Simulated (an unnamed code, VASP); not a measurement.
**CuI (Marshite) in two plane-wave programs**

Wanted: the spread between two codes on one cell, functional and k mesh. The cell is taken from a series of runs on this material, whose earlier steps may have relaxed, scaled, displaced or heated it; both programs get it as it stands.

Method: plane waves, with VASP 6.6.1 beside it; PBE with D4, in the unnamed code.

**1. Set-up**

It takes space group F-43m (No. 216, cubic). The conventional cell has a = 6.063 Å, b = 6.063 Å, c = 6.063 Å, α = 90.00°, β = 90.00°, γ = 90.00°. Nearest to Cu lie 4 I at 2.63 Å. Nearest to I lie 4 Cu at 2.63 Å. Farther neighbours and most contacts between anions are not listed.

As a file:

```xyz
2
Lattice="0.0000 3.0315 3.0315 3.0315 0.0000 3.0315 3.0315 3.0315 0.0000" Properties=species:S:1:pos:R:3 pbc="T T T"
Cu    1.5157    1.5157    1.5157
I     0.0000    0.0000    0.0000
```

**2. VASP: relaxation of cell and atoms, PBE with D4**

The relaxed volume is the usual yardstick between codes: in a stiff, nearly cubic crystal its relative difference is about their pressure difference at one cell divided by the bulk modulus.

Lines of VASP's logs that name or quote its potential files are left out.

INCAR

```
SYSTEM = CuI
PREC = Accurate
ENCUT = 600
EDIFF = 1E-7
ISMEAR = -1
SIGMA = 0.05
LREAL = .False.
LASPH = .True.
NELM = 150
ALGO = Normal
ISIF = 3
LWAVE = .False.
LCHARG = .False.
ISPIN = 2
MAGMOM = 0.6 0
LORBIT = 11
LMAXMIX = 4
GGA = PE
IVDW = 13
IBRION = 2
NSW = 80
EDIFFG = -0.01
```

POSCAR

```
CuI
1.0
    0.0000000000      3.0315000000      3.0315000000
    3.0315000000      0.0000000000      3.0315000000
    3.0315000000      3.0315000000      0.0000000000
Cu I
1 1
Direct
    0.2500000000      0.2500000000      0.2500000000
    0.0000000000      0.0000000000      0.0000000000
```

KPOINTS

```
Automatic mesh
0
Gamma
  8 8 8
  0 0 0
```

PAW data sets: Cu and I (PBE family, release 64).

On the command line:

```bash
$ mpirun -np 1 vasp_std > vasp.out
```

Numbers of over 12 decimals in the logs are rounded to 6 here.

Log:

```text
[banner, memory and clock lines left out]
POSCAR found type information on POSCAR CuI
 POSCAR found :  2 types and       2 ions
 LDA part: xc-table for (Slater+PW92), standard interpolation
 POSCAR, INCAR and KPOINTS ok, starting setup
 FFT: planning ... GRIDC
 FFT: planning ... GRID_SOFT
 FFT: planning ... GRID
 WAVECAR not read
 entering main loop
N       E                     dE             d eps       ncg     rms          rms(c)
DAV:   1     0.103223924630E+03    0.10322E+03   -0.80406E+03  1513   0.158E+03
DAV:   2     0.231906337857E+01   -0.10090E+03   -0.94467E+02  1533   0.278E+02
DAV:   3    -0.545119877761E+01   -0.77703E+01   -0.76217E+01  2052   0.847E+01
DAV:   4    -0.570597931574E+01   -0.25478E+00   -0.25450E+00  1616   0.135E+01
DAV:   5    -0.571805438503E+01   -0.12075E-01   -0.12074E-01  2218   0.350E+00    0.651E+00
DAV:   6    -0.570135799115E+01    0.16696E-01   -0.35932E+00  1621   0.547E+01    0.356E+00
DAV:   7    -0.556179966134E+01    0.13956E+00   -0.83683E-01  1713   0.334E+01    0.167E+00
DAV:   8    -0.556267420058E+01   -0.87454E-03   -0.37447E-02  2111   0.210E+00    0.586E-01
DAV:   9    -0.556180265094E+01    0.87155E-03   -0.72658E-03  1994   0.268E+00    0.149E-01
DAV:  10    -0.556190645323E+01   -0.10380E-03   -0.46107E-04  1825   0.189E-01    0.915E-02
DAV:  11    -0.556197781824E+01   -0.71365E-04   -0.89430E-05  1879   0.121E-01    0.130E-02
DAV:  12    -0.556198652132E+01   -0.87031E-05   -0.13595E-05  1966   0.647E-02    0.103E-02
DAV:  13    -0.556198756639E+01   -0.10451E-05   -0.21839E-06  2041   0.352E-02    0.481E-03
DAV:  14    -0.556198839709E+01   -0.83070E-06   -0.19740E-06  1792   0.272E-02    0.262E-03
DAV:  15    -0.556198844800E+01   -0.50911E-07   -0.19873E-07  1541   0.143E-02
   1 F= -.62926618E+01 E0= -.62926618E+01  d E =-.629266E+01  mag=    -0.0000
       N       E                     dE             d eps       ncg     rms          rms(c)
DAV:   1    -0.624754749993E+01   -0.68556E+00   -0.10588E+01  1508   0.814E+01    0.716E+00
DAV:   2    -0.601529313790E+01    0.23225E+00   -0.10076E+01  1508   0.925E+01    0.362E+00
DAV:   3    -0.555054976802E+01    0.46474E+00   -0.19249E+00  1708   0.584E+01    0.867E-01
DAV:   4    -0.554999061930E+01    0.55915E-03   -0.26290E-01  2250   0.103E+01    0.848E-01
DAV:   5    -0.553916230690E+01    0.10828E-01   -0.53527E-02  1992   0.712E+00    0.443E-01
DAV:   6    -0.553914033942E+01    0.21967E-04   -0.20380E-03  1558   0.348E-01    0.357E-01
DAV:   7    -0.553865588905E+01    0.48445E-03   -0.12555E-03  2370   0.125E+00    0.961E-02
DAV:   8    -0.553863105319E+01    0.24836E-04   -0.63575E-04  1907   0.665E-01    0.578E-02
DAV:   9    -0.553862789120E+01    0.31620E-05   -0.13958E-05  2397   0.684E-02    0.210E-02
DAV:  10    -0.553862437813E+01    0.35131E-05   -0.11040E-05  1967   0.110E-01    0.856E-03
DAV:  11    -0.553862453814E+01   -0.16001E-06   -0.34873E-06  2307   0.393E-02    0.899E-03
DAV:  12    -0.553862447696E+01    0.61182E-07   -0.75408E-08   857   0.355E-03
   2 F= -.63079859E+01 E0= -.63079859E+01  d E =-.153241E-01  mag=    -0.0000
       N       E                     dE             d eps       ncg     rms          rms(c)
DAV:   1    -0.554480357956E+01   -0.61790E-02   -0.54779E-02  1508   0.609E+00    0.449E-01
DAV:   2    -0.554279075020E+01    0.20128E-02   -0.33489E-02  1544   0.615E+00    0.184E-01
DAV:   3    -0.554161197099E+01    0.11788E-02   -0.66358E-03  1518   0.286E+00    0.777E-02
DAV:   4    -0.554150431286E+01    0.10766E-03   -0.36591E-04  1708   0.179E-01    0.267E-02
DAV:   5    -0.554149800248E+01    0.63104E-05   -0.15256E-05  2100   0.107E-01    0.220E-02
DAV:   6    -0.554149495499E+01    0.30475E-05   -0.39256E-06  2312   0.278E-02    0.788E-03
DAV:   7    -0.554149446096E+01    0.49403E-06   -0.89410E-07  2320   0.304E-02    0.160E-03
DAV:   8    -0.554149458477E+01   -0.12380E-06   -0.26239E-07  1458   0.377E-03    0.173E-03
DAV:   9    -0.554149460167E+01   -0.16903E-07   -0.13590E-08   784   0.260E-03
   3 F= -.63080483E+01 E0= -.63080483E+01  d E =-.153865E-01  mag=     0.0000
[... lines that VASP prints between these steps are left out, but for these:]
 reached required accuracy - stopping structural energy minimisation
```

Hardware: 1 MPI rank of an x86-64 processor (model not recorded), shared host.

From OUTCAR (step 2):

```text
 ion  position               nearest neighbor table
   1  0.250  0.250  0.250-   2 2.63   2 2.63   2 2.63   2 2.63
   2  0.000  0.000  0.000-   1 2.63   1 2.63   1 2.63   1 2.63

The overall configuration has the point symmetry T_d .

----------------------------------------------------------------------------------------

  volume of cell :      55.7189

  direct lattice vectors                    reciprocal lattice vectors
     0.000000000  3.031500000  3.031500000    -0.164934851  0.164934851  0.164934851
     3.031500000  0.000000000  3.031500000     0.164934851 -0.164934851  0.164934851
     3.031500000  3.031500000  0.000000000     0.164934851  0.164934851 -0.164934851

 Following reciprocal coordinates:
            Coordinates               Weight
  0.000000  0.000000  0.000000      1.000000
  0.125000  0.000000  0.000000      8.000000
  0.250000  0.000000  0.000000      8.000000
  0.375000  0.000000  0.000000      8.000000
  0.500000  0.000000  0.000000      4.000000
  0.125000  0.125000  0.000000      6.000000
  0.250000  0.125000  0.000000     24.000000
  0.375000  0.125000  0.000000     24.000000
  0.500000  0.125000  0.000000     24.000000
 -0.375000  0.125000  0.000000     24.000000
 -0.250000  0.125000  0.000000     24.000000
 -0.125000  0.125000  0.000000     12.000000
  0.250000  0.250000  0.000000      6.000000
  0.375000  0.250000  0.000000     24.000000
  0.500000  0.250000  0.000000     24.000000
 -0.375000  0.250000  0.000000     24.000000
[...]
4       1.1326      1.00000
      5       2.8408      1.00000
      6       2.9064      1.00000
      7       3.3459      1.00000
      8       3.8950      1.00000
      9       4.4657      1.00000
     10       7.8792      0.00000
     11      10.1461      0.00000
     12      10.4782      0.00000
     13      10.7281      0.00000

 k-point    12 :      -0.1250    0.1250    0.0000
  band No.  band energies     occupation
      1      -9.1226      1.00000
      2       0.4200      1.00000
      3       1.0097      1.00000
      4       1.1166      1.00000
      5       2.8475      1.00000
      6       2.8913      1.00000
      7       3.8740      1.00000
      8       4.2516      1.00000
      9       4.7414      1.00000
     10       7.5605      0.00000
     11       9.5436      0.00000
     12      10.1264      0.00000
     13      10.5715      0.00000

 k-point    13 :       0.2500    0.2500    0.0000
  band No.  band energies     occupation
      1      -8.9420      1.00000
      2       0.0130      1.00000
      3       1.0338      1.00000
      4       1.0338      1.00000
      5       2.7759      1.00000
      6       2.9292      1.00000
      7       3.7314      1.00000
      8       3.9492      1.00000
      9       3.9492      1.00000
     10       8.1450      0.00000
     11       8.3623      0.00000
     12      11.7653      0.00000
     13      11.7653      0.00000

 k-point    14 :       0.3750    0.2500    0.0000
  band No.  band energies     occupation
      1      -8.7582      1.00000
      2      -0.3855      1.00000
      3       0.9148      1.00000
      4       1.0312      1.00000
      5       2.7759      1.00000
      6       2.9423      1.00000
      7       3.2922      1.00000
      8       3.7091      1.00000
      9       3.7285      1.00000
     10       8.0826      0.00000
     11       8.6925      0.00000
     12      11.3492      0.00000
     13      12.2316      0.00000

 [... further k-points ...]

------------------------ aborting loop because EDIFF is reached ----------------------------------------

  DFT-D4 for vdW energy calculation

  Edisp (eV):   -0.76655

  FORCE on cell =-STRESS in cart. coord.  units (eV):
  Direction    XX          YY          ZZ          XY          YZ          ZX
  --------------------------------------------------------------------------------------
  augment    57.30592    57.30592    57.30592    -0.00002    -0.00002    -0.00002
  -------------------------------------------------------------------------------------
  Total      -0.00641    -0.00641    -0.00641     0.00000    -0.00000     0.00000
  in kB      -0.19279    -0.19279    -0.19279     0.00000    -0.00000     0.00000
  external pressure =       -0.19 kB  Pullay stress =        0.00 kB

 VOLUME and BASIS-vectors are now :
 -----------------------------------------------------------------------------
  energy-cutoff  :      600.00
  volume of cell :       53.28
      direct lattice vectors                 reciprocal lattice vectors
     0.000000000  2.986530119  2.986530119    -0.167418369  0.167418369  0.167418369
     2.986530119 -0.000000000  2.986530119     0.167418369 -0.167418369  0.167418369
     2.986530119  2.986530119  0.000000000     0.167418369  0.167418369 -0.167418369

 POSITION                                       TOTAL-FORCE (eV/Angst)
 -----------------------------------------------------------------------------------
      1.49327      1.49327      1.49327        -0.000000     -0.000000     -0.000000
      0.00000      0.00000      0.00000         0.000000      0.000000      0.000000
 -----------------------------------------------------------------------------------
    total drift:                                0.000001      0.000001      0.000000

  FREE ENERGIE OF THE ION-ELECTRON SYSTEM (eV)
  ---------------------------------------------------
  free  energy   TOTEN  =        -6.3080483479 eV

  energy  without entropy=       -6.3080483109  energy(sigma->0) =       -6.30804833

 reached required accuracy - stopping structural energy minimisation

 total charge
# of ion       s       p       d       tot
------------------------------------------
    1        0.342   0.288   9.329   9.959
    2        1.492   2.774   0.061   4.326
--------------------------------------------------
tot          1.834   3.062   9.389  14.285

 magnetization (x)
# of ion       s       p       d       tot
------------------------------------------
    1       -0.000  -0.000   0.000   0.000
    2       -0.000  -0.000   0.000  -0.000
--------------------------------------------------
tot         -0.000  -0.000   0.000  -0.000

[... 10 further parts left out ...]
```

[end of part 1 of 2]

[Lines on the potential files, build, host, timing and source positions are cut from VASP's logs without a mark.]

[Logs are printed without paths, hosts, clocks, repeated set-up lines and the standing remarks that a program may print on its own settings, such as how far it seeks lower states.]

[Hosts, paths, dates, database ids (printed as entryN), source tags and the programs' standing remarks are cut or masked in the printed files.]

[VASP runs that did not converge can be left out without a line of their own.]
